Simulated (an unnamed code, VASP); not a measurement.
# SmS in two plane-wave programs

Wanted: the spread between two codes on one cell, functional and k mesh. The cell is taken from a series of VASP runs on this material, whose earlier steps may have relaxed, scaled or displaced it; both programs get it as it stands.

Program: the unnamed code. Level of theory: plane waves, with VASP 6.6.1 beside it; zone-centre phonons at PBEsol, DFT+U. Results are calculated unless marked as measured.

In doubt: a part-filled 4f shell, where there is one, can sit in one of many states, so energies may not be the lowest and differences between runs may mislead; derivatives with an open 4f shell can jump between states, which bears on forces and vibrations.

### Step 1. Starting point

Symmetry: Fm-3m, No. 225, cubic system. Conventional cell: a = 5.878 Å, b = 5.878 Å, c = 5.878 Å, α = 90.00°, β = 90.00°, γ = 90.00°. Nearest to Sm lie 6 S at 2.94 Å. Nearest to S lie 6 Sm at 2.94 Å. Farther neighbours and most contacts between anions are not listed.

### Step 2. VASP: zone-centre phonons, PBEsol, DFT+U

Second derivatives magnify differences that forces hide, and they need a tight electronic threshold.

Lines of VASP's logs that name or quote its potential files are left out.

INCAR reads:

```
SYSTEM = SmS
PREC = Accurate
ENCUT = 450
EDIFF = 1E-08
NELM = 100
ISMEAR = 1
SIGMA = 0.15
LREAL = .FALSE.
ALGO = Normal
GGA = PS
NBANDS = 18
ISPIN = 2
MAGMOM = 5 0
LDAU = .TRUE.
LDAUTYPE = 2
LDAUL = 3 -1
LDAUU = 6 0
LDAUJ = 0 0
LDAUPRINT = 1
LASPH = .TRUE.
LMAXMIX = 6
LORBIT = 11
LWAVE = .FALSE.
LCHARG = .FALSE.
KPAR = 2
IBRION = 6
NFREE = 2
POTIM = 0.015
NSW = 1
ISIF = 2
```

POSCAR reads:

```
SmS
1.0
    0.0000000000      2.9390601481      2.9390601481
    2.9390601481      0.0000000000      2.9390601481
    2.9390601481      2.9390601481      0.0000000000
Sm S
1 1
Direct
    0.5000000000      0.5000000000      0.5000000000
    0.0000000000      0.0000000000      0.0000000000
```

KPOINTS reads:

```
Automatic mesh
0
Gamma
12 12 12
0 0 0
```

The projector-augmented-wave data sets are Sm and S (PBE family, release 64).

On the command line:

```
$ mpirun -np 2 vasp_std
```

Numbers of over 12 decimals in the logs are rounded to 6 here.

Output:

```text
[banner, memory and clock lines left out]
running    2 mpi-ranks, on    1 nodes
 distrk:  each k-point on    1 cores,    2 groups
 distr:  one band on    1 cores,    1 groups

 POSCAR found type information on POSCAR SmS
 POSCAR found :  2 types and       2 ions
|                                                                             |
|               ----> ADVICE to this user running VASP <----                  |
|                                                                             |
|     You enforced a specific xc type in the INCAR file but a different       |
|     [... a line on the potential file left out ...]
|     I HOPE YOU KNOW WHAT YOU ARE DOING!                                     |
|                                                                             |

 LDA part: xc-table for (Slater+PW92), standard interpolation
 POSCAR, INCAR and KPOINTS ok, starting setup
 FFT: planning ... GRIDC
 FFT: planning ... GRID_SOFT
 FFT: planning ... GRID
 WAVECAR not read
 entering main loop
       N       E                     dE             d eps       ncg     rms          rms(c)
DAV:   1     0.137132360915E+03    0.13713E+03   -0.75691E+03  6468   0.400E+03
DAV:   2     0.126164609004E+02   -0.12452E+03   -0.11374E+03  6606   0.326E+02
DAV:   3    -0.774905743566E+01   -0.20366E+02   -0.19852E+02  8548   0.134E+02
DAV:   4    -0.970690826761E+01   -0.19579E+01   -0.19055E+01 10038   0.323E+01
DAV:   5    -0.985302001090E+01   -0.14611E+00   -0.14576E+00  8664   0.803E+00    0.314E+01
DAV:   6    -0.167894061672E+02   -0.69364E+01   -0.17003E+01  8850   0.705E+01    0.239E+01
DAV:   7    -0.148050717341E+02    0.19843E+01   -0.14066E+01  7032   0.118E+02    0.167E+01
DAV:   8    -0.159703364822E+02   -0.11653E+01   -0.43206E+00  9886   0.282E+01    0.109E+01
DAV:   9    -0.166586688298E+02   -0.68833E+00   -0.17372E+00  8434   0.196E+01    0.785E+00
DAV:  10    -0.169726332146E+02   -0.31396E+00   -0.55979E-01  9446   0.110E+01    0.108E+01
DAV:  11    -0.169997649636E+02   -0.27132E-01   -0.99823E-01  9724   0.183E+00    0.372E+00
DAV:  12    -0.172675532819E+02   -0.26779E+00   -0.59846E-02  8678   0.665E+00    0.151E+00
DAV:  13    -0.172867938602E+02   -0.19241E-01   -0.19603E-02  9928   0.288E+00    0.146E+00
DAV:  14    -0.172899517444E+02   -0.31579E-02   -0.59210E-03  8452   0.177E+00    0.955E-01
[...]
DAV:  23    -0.172903012684E+02    0.74343E-07   -0.22643E-07  9272   0.800E-03    0.658E-01
DAV:  24    -0.172903008379E+02    0.43045E-06   -0.65759E-07  9166   0.137E-02    0.432E-01
DAV:  25    -0.172903014757E+02   -0.63773E-06   -0.19750E-07  8786   0.620E-03    0.260E-01
DAV:  26    -0.172903013472E+02    0.12851E-06   -0.63985E-08  8286   0.322E-03    0.190E-01
DAV:  27    -0.172903016919E+02   -0.34474E-06   -0.17711E-07  8824   0.953E-03    0.119E-01
DAV:  28    -0.172903017565E+02   -0.64628E-07   -0.94609E-08  9404   0.716E-03    0.369E-02
DAV:  29    -0.172903017378E+02    0.18695E-07   -0.14957E-08  6342   0.192E-03    0.111E-02
DAV:  30    -0.172903017339E+02    0.38972E-08   -0.38450E-09  4958   0.203E-03
   1 F= -.17290302E+02 E0= -.17290867E+02  d E =0.169685E-02  mag=     6.0002
[...]
2 F= -.17289933E+02 E0= -.17290499E+02  d E =0.169691E-02  mag=     6.0002
[...]
3 F= -.17289933E+02 E0= -.17290499E+02  d E =0.169684E-02  mag=     6.0002
[...]
4 F= -.17289935E+02 E0= -.17290500E+02  d E =0.169691E-02  mag=     6.0002
 Finite differences progress:
  Degree of freedom:   2/  2
  Displacement:        1/  2
  Total:               3/  4
 bond charge predicted
       N       E                     dE             d eps       ncg     rms          rms(c)
DAV:   1    -0.172845297767E+02    0.54048E-02   -0.63317E-01 11836   0.302E+00    0.269E-01
DAV:   2    -0.172901180096E+02   -0.55882E-02   -0.59230E-02 21600   0.235E+00    0.189E-01
DAV:   3    -0.172900134046E+02    0.10460E-03   -0.10137E-03 17030   0.178E-01    0.883E-02
DAV:   4    -0.172899328255E+02    0.80579E-04   -0.36774E-04 18932   0.125E-01    0.653E-02
DAV:   5    -0.172899321119E+02    0.71365E-06   -0.10970E-04 18294   0.580E-02    0.189E-02
DAV:   6    -0.172899342608E+02   -0.21490E-05   -0.26205E-05 20656   0.356E-02    0.210E-02
DAV:   7    -0.172899347058E+02   -0.44494E-06   -0.35292E-06 19526   0.111E-02    0.119E-02
DAV:   8    -0.172899345948E+02    0.11095E-06   -0.14651E-06 21078   0.122E-02    0.580E-03
DAV:   9    -0.172899345969E+02   -0.20746E-08   -0.36869E-07 18542   0.364E-03    0.198E-03
DAV:  10    -0.172899345942E+02    0.27294E-08   -0.15040E-07 21400   0.341E-03    0.122E-03
DAV:  11    -0.172899345960E+02   -0.17776E-08   -0.25505E-08 16078   0.135E-03
   5 F= -.17289935E+02 E0= -.17290500E+02  d E =0.169697E-02  mag=     6.0002
 Finite differences progress:
  Degree of freedom:   2/  2
  Displacement:        2/  2
  Total:               4/  4
```

Parts of OUTCAR (step 2):

```text
ion  position               nearest neighbor table
   1  0.500  0.500  0.500-   2 2.94   2 2.94   2 2.94   2 2.94   2 2.94   2 2.94
   2  0.000  0.000  0.000-   1 2.94   1 2.94   1 2.94   1 2.94   1 2.94   1 2.94

  LATTYP: Found a face centered cubic cell.
 ALAT       =     5.8781202962

 Subroutine GETGRP returns: Found 48 space group operations
 (whereof 48 operations were pure point group operations)

The static configuration has the point symmetry O_h .

 Found     72 irreducible k-points:

   k-points           NKPTS =     72   k-points in BZ     NKDIM =     72   number of bands    NBANDS=     18

   dimension x,y,z NGX =    30 NGY =   30 NGZ =   30
   dimension x,y,z NGXF=    60 NGYF=   60 NGZF=   60

   ENCUT  =  450.0 eV  33.07 Ry    5.75 a.u.   7.19  7.19  7.19*2*pi/ulx,y,z

   NELECT =      22.0000    total number of electrons

 k-points in reciprocal lattice and weights: Automatic mesh
   0.00000000  0.00000000  0.00000000       0.001
   0.08333333  0.00000000  0.00000000       0.005
   0.16666667  0.00000000  0.00000000       0.005
   0.25000000  0.00000000  0.00000000       0.005
   0.33333333  0.00000000  0.00000000       0.005
   0.41666667  0.00000000  0.00000000       0.005
   0.50000000  0.00000000  0.00000000       0.002
   0.08333333  0.08333333  0.00000000       0.003
   0.16666667  0.08333333  0.00000000       0.014
[...]
-0.33333333  0.50000000  0.16666667       0.007
  -0.25000000  0.50000000  0.25000000       0.003

atom =   1  type =  1  l = 3

 onsite density matrix

spin component  1

  0.9584  0.0000 -0.0078  0.0000 -0.0000 -0.0000 -0.0000
  0.0000  0.0003 -0.0000 -0.0000  0.0000  0.0000 -0.0000
 -0.0078 -0.0000  0.9624 -0.0000 -0.0000 -0.0000 -0.0000
  0.0000 -0.0000 -0.0000  0.9523  0.0000  0.0000 -0.0000
 -0.0000  0.0000 -0.0000  0.0000  0.9624 -0.0000  0.0078
 -0.0000  0.0000 -0.0000  0.0000 -0.0000  0.9685 -0.0000
 -0.0000 -0.0000 -0.0000 -0.0000  0.0078 -0.0000  0.9584

[...]
E-fermi :   3.9515

 spin component 1
 k-point     1 :       0.0000    0.0000    0.0000
  band No.  band energies     occupation
    ...
      7       1.5518      1.00000
      8       1.5518      1.00000
      9       3.1513      1.00000
     10       3.1513      1.00000
     11       3.1513      1.00000
     12       4.0708      0.01128
     13       4.0708      0.01124
     14       4.0708      0.01123
     15       5.6045     -0.00000
     16       5.6054     -0.00000
    ...

 k-point     2 :       0.0833    0.0000    0.0000
  band No.  band energies     occupation
    ...
      8       1.4741      1.00000
      9       3.1381      1.00000
     10       3.1382      1.00000
     11       3.1516      1.00000
     12       3.9163      0.69266
     13       3.9617      0.44295
     14       3.9623      0.43973
     15       5.6287     -0.00000
     16       5.7504     -0.00000
     17       5.7507     -0.00000
    ...

 k-point     3 :       0.1667    0.0000    0.0000
  band No.  band energies     occupation
    ...
     10       3.1065      1.00000
     11       3.1525      1.00000
     12       3.7022      1.02021
     13       3.7696      1.03544
     14       3.7699      1.03543
     15       5.7180     -0.00000
     16       6.1338     -0.00000
     17       6.1339     -0.00000
     18       6.9663      0.00000

 k-point     4 :       0.2500    0.0000    0.0000
  band No.  band energies     occupation
    ...
     10       3.0702      1.00000
     11       3.1539      1.00000
     12       3.5553      1.00060
     13       3.6212      1.00394
     14       3.6213      1.00395
     15       5.9495     -0.00000
     16       6.7047     -0.00000
     17       6.7047     -0.00000
     18       7.9394      0.00000

 k-point     5 :       0.3333    0.0000    0.0000
  band No.  band energies     occupation
    ...
     10       3.0399      1.00000
     11       3.1552      1.00000
     12       3.4684      1.00003
     13       3.5313      1.00027
     14       3.5313      1.00027
     15       6.3609     -0.00000
     16       7.4118      0.00000
     17       7.4118      0.00000
     18       8.6027      0.00000

 k-point     6 :       0.4167    0.0000    0.0000
  band No.  band energies     occupation
    ...
     10       3.0206      1.00000
     11       3.1561      1.00000
     12       3.4251      1.00000
     13       3.4850      1.00005
     14       3.4850      1.00005
     15       6.9436     -0.00000
     16       8.1253      0.00000
     17       8.1256      0.00000
     18       8.4559      0.00000

  Total        0.0064007      0.0007056      0.0007056      0.0000000      0.0000000      0.0000000
  in kB        0.2019680      0.0222654      0.0222654      0.0000000      0.0000000      0.0000000
  external PRESSURE =       0.0821663 kB  Pullay stress =       0.0000000 kB

  energy-cutoff  :      450.00
  volume of cell :       50.78
      direct lattice vectors                 reciprocal lattice vectors
     0.000000000  2.939060148  2.939060148    -0.170122412  0.170122412  0.170122412
     2.939060148  0.000000000  2.939060148     0.170122412 -0.170122412  0.170122412
     2.939060148  2.939060148  0.000000000     0.170122412  0.170122412 -0.170122412

 POSITION                                       TOTAL-FORCE (eV/Angst)
 -----------------------------------------------------------------------------------
      2.93906      2.93906      2.93906        -0.048916      0.000000      0.000000
     -0.01500      0.00000      0.00000         0.048916      0.000000      0.000000
 -----------------------------------------------------------------------------------
    total drift:                               -0.000001     -0.000000     -0.000000

  FREE ENERGIE OF THE ION-ELECTRON SYSTEM (eV)
  ---------------------------------------------------
  free  energy   TOTEN  =       -17.2899345960 eV

  energy  without entropy=      -17.2916315644  energy(sigma->0) =      -17.29050025

 Eigenvectors and eigenvalues of the dynamical matrix
 ----------------------------------------------------

   1 f  =    5.492970 THz    34.513346 2PiTHz  183.225744 cm-1    22.717087 meV
             X         Y         Z           dx          dy          dz
      2.939060  2.939060  2.939060     0.000000    0.000000   -0.419192
      0.000000  0.000000  0.000000     0.000000    0.000000    0.907897

   2 f  =    5.492970 THz    34.513346 2PiTHz  183.225744 cm-1    22.717087 meV
             X         Y         Z           dx          dy          dz
      2.939060  2.939060  2.939060    -0.000000   -0.419192   -0.000000
      0.000000  0.000000  0.000000     0.000000    0.907897   -0.000000

   3 f  =    5.492970 THz    34.513346 2PiTHz  183.225744 cm-1    22.717087 meV
             X         Y         Z           dx          dy          dz
      2.939060  2.939060  2.939060     0.419192   -0.000000   -0.000000
      0.000000  0.000000  0.000000    -0.907897    0.000000    0.000000

   4 f/i=    0.000384 THz     0.002413 2PiTHz    0.012813 cm-1     0.001589 meV
             X         Y         Z           dx          dy          dz
      2.939060  2.939060  2.939060     0.011517   -0.116312    0.900343
      0.000000  0.000000  0.000000     0.005318   -0.053703    0.415704

   5 f/i=    0.000384 THz     0.002413 2PiTHz    0.012813 cm-1     0.001589 meV
             X         Y         Z           dx          dy          dz
      2.939060  2.939060  2.939060    -0.804282   -0.418911   -0.043830
      0.000000  0.000000  0.000000    -0.371351   -0.193419   -0.020237

   6 f/i=    0.000384 THz     0.002413 2PiTHz    0.012813 cm-1     0.001589 meV
             X         Y         Z           dx          dy          dz
      2.939060  2.939060  2.939060    -0.421040    0.797034    0.108352
      0.000000  0.000000  0.000000    -0.194402    0.368004    0.050028

 ELASTIC MODULI CONTR FROM IONIC RELAXATION (kBar)
 Direction    XX          YY          ZZ          XY          YZ          ZX
 --------------------------------------------------------------------------------
 XX           0.0000      0.0000      0.0000      0.0000      0.0000      0.0000
 YY           0.0000      0.0000      0.0000      0.0000      0.0000      0.0000
 ZZ           0.0000      0.0000      0.0000      0.0000      0.0000      0.0000
 XY           0.0000      0.0000      0.0000      0.0000      0.0000      0.0000
 YZ           0.0000      0.0000      0.0000      0.0000      0.0000      0.0000
 ZX           0.0000      0.0000      0.0000      0.0000      0.0000      0.0000
 --------------------------------------------------------------------------------

 total charge
# of ion       s       p       d       f       tot
--------------------------------------------------
    1        2.021   5.678   0.288   5.766  13.753
    2        1.314   2.429   0.000   0.000   3.743
--------------------------------------------------
tot          3.335   8.107   0.288   5.766  17.496

 magnetization (x)
# of ion       s       p       d       f       tot
--------------------------------------------------
    1       -0.017  -0.087   0.062   5.744   5.701
    2       -0.007  -0.066   0.000   0.000  -0.073
--------------------------------------------------
tot         -0.024  -0.153   0.062   5.744   5.628

[... 6 further parts left out ...]
```

DFT+U on an f shell has many metastable occupations, and no search among them was made.

(Part 1 of 2 ends here.)

[Lines on the potential files, build, host, timing and source positions are cut from VASP's logs without a mark.]

[Logs are printed without paths, hosts, clocks, repeated set-up lines and the standing remarks that a program may print on its own settings, such as how far it seeks lower states.]

[Hosts, paths, dates, database ids (printed as entryN), source tags and the programs' standing remarks are cut or masked in the printed files.]
